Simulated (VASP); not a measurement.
# TaP: input slips in a phonon run and what they do

Some phonon runs on TaP get a fault in the input on purpose. Which of them show, and how? The starting structure is a computed structure from the Materials Project.

Program: VASP 6.6.1. Level of theory: Kohn-Sham DFT with plane waves and PAW; LDA. Results are calculated unless marked as measured.

## (1) The structure

It takes space group I4_1md (No. 109, tetragonal). Conventional cell: a = 3.325 Å, b = 3.325 Å, c = 11.401 Å, α = 90.00°, β = 90.00°, γ = 90.00°. Nearest to Ta lie 6 P at 2.53 to 2.54 Å. Nearest to P lie 6 Ta at 2.53 to 2.54 Å. Farther neighbours are not listed.

Coordinates:

```xyz
4
Lattice="0.0000 -3.3250 0.0000 -3.3250 0.0000 0.0000 1.6625 -1.6625 -5.7007" Properties=species:S:1:pos:R:3 pbc="T T T"
Ta    0.0000   -3.3250   -2.8551
Ta    0.0000   -1.6625   -0.0047
P    -1.6625   -1.6625   -3.8033
P    -1.6625   -3.3250   -0.9530
```

## (2) Reference modes

The cell comes from a relaxation at this level, not shown (60.90 Å³).

The input, INCAR:

```
SYSTEM = TaP
PREC = Accurate
ENCUT = 450
EDIFF = 1E-08
NELM = 100
ISMEAR = 0
SIGMA = 0.05
LREAL = .FALSE.
ALGO = Normal
GGA = CA
NBANDS = 22
LASPH = .TRUE.
LORBIT = 11
LWAVE = .FALSE.
LCHARG = .FALSE.
KPAR = 8
IBRION = 8
ISIF = 2
```

The input, POSCAR:

```
TaP
1.0
    0.0000000000     -3.2932204812      0.0000000000
   -3.2932204812      0.0000000000      0.0000000000
    1.6466102406     -1.6466102406     -5.6149831095
Ta P
2 2
Direct
    0.7493673938      0.2506326062      0.5012652124
    0.4993673938      0.0006326062      0.0012652124
    0.1666345962      0.8333654038      0.6667308076
    0.9166345962      0.5833654038      0.1667308076
```

The input, KPOINTS:

```
Automatic mesh
0
Gamma
10 10 10
0 0 0
```

PAW data sets: Ta_pv and P (LDA family, release 64).

Run with:

```sh
$ mpirun -np 8 vasp_std
```

The program printed:

```text
[banner, memory and clock lines left out]
running    8 mpi-ranks, on    1 nodes
 distrk:  each k-point on    1 cores,    8 groups
 distr:  one band on    1 cores,    1 groups

 POSCAR found type information on POSCAR TaP
 POSCAR found :  2 types and       4 ions
|                                                                             |
|           W    W    AA    RRRRR   N    N  II  N    N   GGGG   !!!           |
|           W    W   A  A   R    R  NN   N  II  NN   N  G    G  !!!           |
|           W    W  A    A  R    R  N N  N  II  N N  N  G       !!!           |
|           W WW W  AAAAAA  RRRRR   N  N N  II  N  N N  G  GGG   !            |
|           WW  WW  A    A  R   R   N   NN  II  N   NN  G    G                |
|           W    W  A    A  R    R  N    N  II  N    N   GGGG   !!!           |
|                                                                             |
|     For optimal performance we recommend to set                             |
|       NCORE = 2 up to number-of-cores-per-socket                            |
|     NCORE specifies how many cores store one orbital (NPAR=cpu/NCORE).      |
|     This setting can greatly improve the performance of VASP for DFT.       |
|     The default, NCORE=1 might be grossly inefficient on modern             |
|     multi-core architectures or massively parallel machines. Do your        |
|     Unfortunately you need to use the default for GW and RPA                |
|     calculations (for HF NCORE is supported but not extensively tested      |
|     yet).                                                                   |
|                                                                             |

 LDA part: xc-table for (Slater(with rela. corr.)+CA(PZ))
 , standard interpolation
 POSCAR, INCAR and KPOINTS ok, starting setup
 FFT: planning ... GRIDC
 FFT: planning ... GRID_SOFT
 FFT: planning ... GRID
 WAVECAR not read
 entering main loop
       N       E                     dE             d eps       ncg     rms          rms(c)
DAV:   1     0.217607176521E+03    0.21761E+03   -0.15689E+04  4488   0.129E+03
DAV:   2    -0.342634782549E+02   -0.25187E+03   -0.24220E+03  5186   0.356E+02
DAV:   3    -0.437375811762E+02   -0.94741E+01   -0.92330E+01  5838   0.627E+01
DAV:   4    -0.438969595544E+02   -0.15938E+00   -0.15880E+00  5502   0.811E+00
DAV:   5    -0.439006571145E+02   -0.36976E-02   -0.36950E-02  5808   0.110E+00    0.268E+01
DAV:   6    -0.420109455173E+02    0.18897E+01   -0.57607E+00  5516   0.148E+01    0.121E+01
DAV:   7    -0.418937068083E+02    0.11724E+00   -0.51179E-01  6238   0.452E+00    0.347E+00
DAV:   8    -0.418731997863E+02    0.20507E-01   -0.44046E-02  5506   0.107E+00    0.258E-01
DAV:   9    -0.418727944542E+02    0.40533E-03   -0.33365E-03  5638   0.301E-01    0.131E-01
DAV:  10    -0.418727354332E+02    0.59021E-04   -0.36604E-04  5388   0.162E-01    0.281E-02
DAV:  11    -0.418727312896E+02    0.41436E-05   -0.17169E-05  5666   0.343E-02    0.168E-02
DAV:  12    -0.418727302876E+02    0.10019E-05   -0.67697E-06  5554   0.192E-02    0.327E-03
DAV:  13    -0.418727302279E+02    0.59702E-07   -0.42174E-07  5648   0.457E-03    0.884E-04
DAV:  14    -0.418727302300E+02   -0.20141E-08   -0.11042E-08  3812   0.863E-04
   1 F= -.41872730E+02 E0= -.41872369E+02  d E =-.722787E-03
 Linear response reoptimize wavefunctions to high precision
DAV:   1    -0.418727302285E+02    0.14170E-08   -0.56040E-09  4642   0.625E-04
DAV:   2    -0.418727302286E+02   -0.68212E-10   -0.43845E-10  3552   0.175E-04
 Linear response DOF=           6
 Linear response progress:
  Degree of freedom:   1/  6
       N       E                     dE             d eps       ncg     rms          rms(c)
RMM:   1    -0.146722903352E+00   -0.14672E+00    0.11974E+01 12491   0.237E+01
RMM:   2    -0.178659370872E+00   -0.31936E-01   -0.40738E-02 19589   0.144E+00    0.122E-01
RMM:   3    -0.178598117727E+00    0.61253E-04   -0.48190E-03 23178   0.265E-01    0.670E-02
RMM:   4    -0.178243256942E+00    0.35486E-03   -0.40003E-04 24939   0.101E-01    0.195E-02
RMM:   5    -0.178153380999E+00    0.89876E-04   -0.42069E-05 25825   0.242E-02    0.907E-03
RMM:   6    -0.178094141879E+00    0.59239E-04   -0.72182E-06 24673   0.916E-03    0.803E-04
RMM:   7    -0.178094190914E+00   -0.49035E-07   -0.22014E-06 26012   0.324E-03    0.442E-04
RMM:   8    -0.178095075724E+00   -0.88481E-06   -0.11281E-06 25450   0.140E-03    0.260E-04
RMM:   9    -0.178096008251E+00   -0.93253E-06   -0.61337E-07 24930   0.824E-04    0.977E-05
RMM:  10    -0.178096272862E+00   -0.26461E-06   -0.31428E-07 26143   0.457E-04    0.269E-05
RMM:  11    -0.178096400582E+00   -0.12772E-06   -0.17916E-07 26119   0.280E-04    0.142E-05
RMM:  12    -0.178096479759E+00   -0.79177E-07   -0.11310E-07 25182   0.200E-04    0.862E-06
RMM:  13    -0.178096596666E+00   -0.11691E-06   -0.74453E-08 24493   0.157E-04    0.379E-06
RMM:  14    -0.178096547219E+00    0.49447E-07   -0.47178E-08 24371   0.119E-04    0.469E-06
RMM:  15    -0.178096573516E+00   -0.26297E-07   -0.35094E-08 25634   0.952E-05    0.281E-06
RMM:  16    -0.178096590056E+00   -0.16540E-07   -0.27672E-08 27193   0.824E-05    0.165E-06
RMM:  17    -0.178096607859E+00   -0.17803E-07   -0.24103E-08 26839   0.741E-05    0.369E-07
[...]
RMM:   1    -0.171348208128E+00   -0.17135E+00    0.13025E+01  7614   0.243E+01
RMM:   2    -0.205501616909E+00   -0.34153E-01   -0.47565E-02 11889   0.154E+00    0.147E-01
RMM:   3    -0.205215127283E+00    0.28649E-03   -0.63370E-03 14034   0.313E-01    0.850E-02
RMM:   4    -0.204964227220E+00    0.25090E-03   -0.75197E-04 15220   0.117E-01    0.516E-02
RMM:   5    -0.204741650664E+00    0.22258E-03   -0.21949E-04 15075   0.555E-02    0.225E-02
RMM:   6    -0.204690189654E+00    0.51461E-04   -0.48632E-05 15328   0.225E-02    0.134E-02
RMM:   7    -0.204625579433E+00    0.64610E-04   -0.94550E-06 15932   0.122E-02    0.261E-03
RMM:   8    -0.204624383009E+00    0.11964E-05   -0.49011E-06 14287   0.624E-03    0.893E-04
RMM:   9    -0.204621470125E+00    0.29129E-05   -0.26604E-07 15234   0.231E-03    0.318E-04
RMM:  10    -0.204621291498E+00    0.17863E-06   -0.10607E-06 16163   0.103E-03    0.163E-04
RMM:  11    -0.204621611329E+00   -0.31983E-06   -0.87155E-07 16227   0.491E-04    0.494E-05
RMM:  12    -0.204621747475E+00   -0.13615E-06   -0.53042E-07 15299   0.341E-04    0.261E-05
RMM:  13    -0.204621801400E+00   -0.53925E-07   -0.38316E-07 15681   0.211E-04    0.122E-05
RMM:  14    -0.204621881421E+00   -0.80020E-07   -0.24263E-07 16340   0.156E-04    0.463E-06
RMM:  15    -0.204621849192E+00    0.32229E-07   -0.20950E-07 15369   0.118E-04    0.486E-06
RMM:  16    -0.204621858023E+00   -0.88319E-08   -0.13669E-07 16420   0.953E-05    0.456E-06
RMM:  17    -0.204621834875E+00    0.23149E-07   -0.98086E-08 15997   0.841E-05    0.772E-06
RMM:  18    -0.204621906996E+00   -0.72121E-07   -0.74165E-08 15157   0.849E-05    0.228E-06
RMM:  19    -0.204621901441E+00    0.55552E-08   -0.55829E-08 17191   0.711E-05    0.137E-06
 first order change of Fermi-energy  -0.14243E+00
 force on displaced ion       1 direction 3 :  -0.000   0.000 -18.893
 Linear response progress:
  Degree of freedom:   4/  6
       N       E                     dE             d eps       ncg     rms          rms(c)
RMM:   1    -0.481556499186E-01   -0.48156E-01    0.30250E-02 28117   0.137E+00
RMM:   2    -0.468947948392E-01    0.12609E-02   -0.24769E-03 20866   0.259E-01    0.117E-01
RMM:   3    -0.470661661779E-01   -0.17137E-03   -0.43181E-04 21063   0.102E-01    0.614E-02
RMM:   4    -0.473749258566E-01   -0.30876E-03   -0.20346E-04 21783   0.622E-02    0.175E-02
RMM:   5    -0.473655888252E-01    0.93370E-05   -0.18809E-05 22319   0.226E-02    0.471E-03
RMM:   6    -0.473736037894E-01   -0.80150E-05   -0.21992E-06 21953   0.609E-03    0.312E-03
RMM:   7    -0.473704811616E-01    0.31226E-05   -0.33805E-07 23163   0.233E-03    0.479E-04
RMM:   8    -0.473724768146E-01   -0.19957E-05   -0.93438E-08 23643   0.716E-04    0.275E-04
RMM:   9    -0.473729285661E-01   -0.45175E-06    0.11004E-08 23665   0.275E-04    0.489E-05
RMM:  10    -0.473728674783E-01    0.61088E-07    0.55751E-08 23544   0.958E-05    0.322E-05
RMM:  11    -0.473726634651E-01    0.20401E-06   -0.13757E-08 24115   0.600E-05    0.114E-05
RMM:  12    -0.473726747347E-01   -0.11270E-07   -0.37936E-08 23996   0.361E-05    0.398E-06
RMM:  13    -0.473726876360E-01   -0.12901E-07   -0.15342E-08 22797   0.296E-05    0.334E-06
RMM:  14    -0.473726819147E-01    0.57213E-08   -0.10657E-08 21511   0.276E-05    0.524E-07
 first order change of Fermi-energy   0.21942E-05
 force on displaced ion       3 direction 1 : -11.283  -0.000  -0.000
 Linear response progress:
  Degree of freedom:   5/  6
       N       E                     dE             d eps       ncg     rms          rms(c)
RMM:   1    -0.505477273450E-01   -0.50548E-01    0.35841E-02 27938   0.150E+00
RMM:   2    -0.498836593840E-01    0.66407E-03   -0.31506E-03 20718   0.301E-01    0.177E-01
RMM:   3    -0.499919211405E-01   -0.10826E-03   -0.10057E-03 20969   0.150E-01    0.860E-02
RMM:   4    -0.504745101541E-01   -0.48259E-03   -0.45760E-04 22557   0.926E-02    0.254E-02
RMM:   5    -0.504476048108E-01    0.26905E-04   -0.39778E-05 22383   0.335E-02    0.661E-03
RMM:   6    -0.504783491869E-01   -0.30744E-04   -0.54469E-06 21848   0.110E-02    0.462E-03
RMM:   7    -0.504734473111E-01    0.49019E-05   -0.39057E-07 23298   0.387E-03    0.945E-04
RMM:   8    -0.504723308076E-01    0.11165E-05   -0.12624E-07 22298   0.120E-03    0.591E-04
RMM:   9    -0.504737285569E-01   -0.13977E-05    0.77284E-08 23425   0.452E-04    0.954E-05
RMM:  10    -0.504736509847E-01    0.77572E-07    0.44922E-08 23444   0.153E-04    0.719E-05
RMM:  11    -0.504733078660E-01    0.34312E-06    0.14191E-08 24127   0.837E-05    0.433E-05
RMM:  12    -0.504732252984E-01    0.82568E-07   -0.24417E-08 23580   0.513E-05    0.572E-06
RMM:  13    -0.504732852279E-01   -0.59930E-07   -0.13351E-08 24869   0.356E-05    0.937E-06
RMM:  14    -0.504732747081E-01    0.10520E-07    0.61414E-09 24134   0.289E-05    0.731E-07
RMM:  15    -0.504732686732E-01    0.60349E-08   -0.37875E-09 20152   0.271E-05    0.686E-07
 first order change of Fermi-energy   0.25486E-04
 force on displaced ion       3 direction 2 :   0.000 -14.280   0.001
 Linear response progress:
  Degree of freedom:   6/  6
       N       E                     dE             d eps       ncg     rms          rms(c)
RMM:   1    -0.636053529580E-01   -0.63605E-01    0.60020E-02 18205   0.149E+00
RMM:   2    -0.614970937556E-01    0.21083E-02   -0.33670E-03 12554   0.329E-01    0.248E-01
RMM:   3    -0.614801834564E-01    0.16910E-04   -0.14869E-03 13398   0.182E-01    0.181E-01
RMM:   4    -0.614646018536E-01    0.15582E-04   -0.23935E-04 12771   0.787E-02    0.110E-01
RMM:   5    -0.616445531539E-01   -0.17995E-03   -0.63317E-05 13498   0.387E-02    0.872E-03
RMM:   6    -0.616237139453E-01    0.20839E-04   -0.77880E-06 12889   0.118E-02    0.480E-03
RMM:   7    -0.616095539376E-01    0.14160E-04   -0.11302E-06 14305   0.470E-03    0.146E-03
RMM:   8    -0.616122012929E-01   -0.26474E-05   -0.97497E-08 13533   0.141E-03    0.688E-04
RMM:   9    -0.616118796020E-01    0.32169E-06    0.16501E-07 14486   0.505E-04    0.136E-04
RMM:  10    -0.616120598856E-01   -0.18028E-06    0.52995E-08 14054   0.187E-04    0.660E-05
RMM:  11    -0.616120995638E-01   -0.39678E-07    0.23374E-08 14942   0.781E-05    0.134E-05
RMM:  12    -0.616120868222E-01    0.12742E-07   -0.21749E-08 14257   0.429E-05    0.759E-06
RMM:  13    -0.616120809523E-01    0.58699E-08   -0.25838E-08 15026   0.333E-05    0.138E-06
 first order change of Fermi-energy   0.14455E+00
 force on displaced ion       3 direction 3 :  -0.000  -0.000 -16.602
 Linear response finished
```

Elapsed: 5.6 min, on 8 MPI ranks of Intel Xeon Platinum 8375C at 2.90GHz (Ice Lake), shared host; peak memory 5.4 GiB.

The logs omit lines about the potential files and the build; timing stands in the text.

[end of part 1 of 3]

[Lines on the potential files, build, host, timing and source positions are cut from VASP's logs without a mark.]

[Logs are printed without paths, hosts, clocks, repeated set-up lines and the standing remarks that a program may print on its own settings, such as how far it seeks lower states.]

[Hosts, paths, dates, database ids (printed as entryN), source tags and the programs' standing remarks are cut or masked in the printed files.]
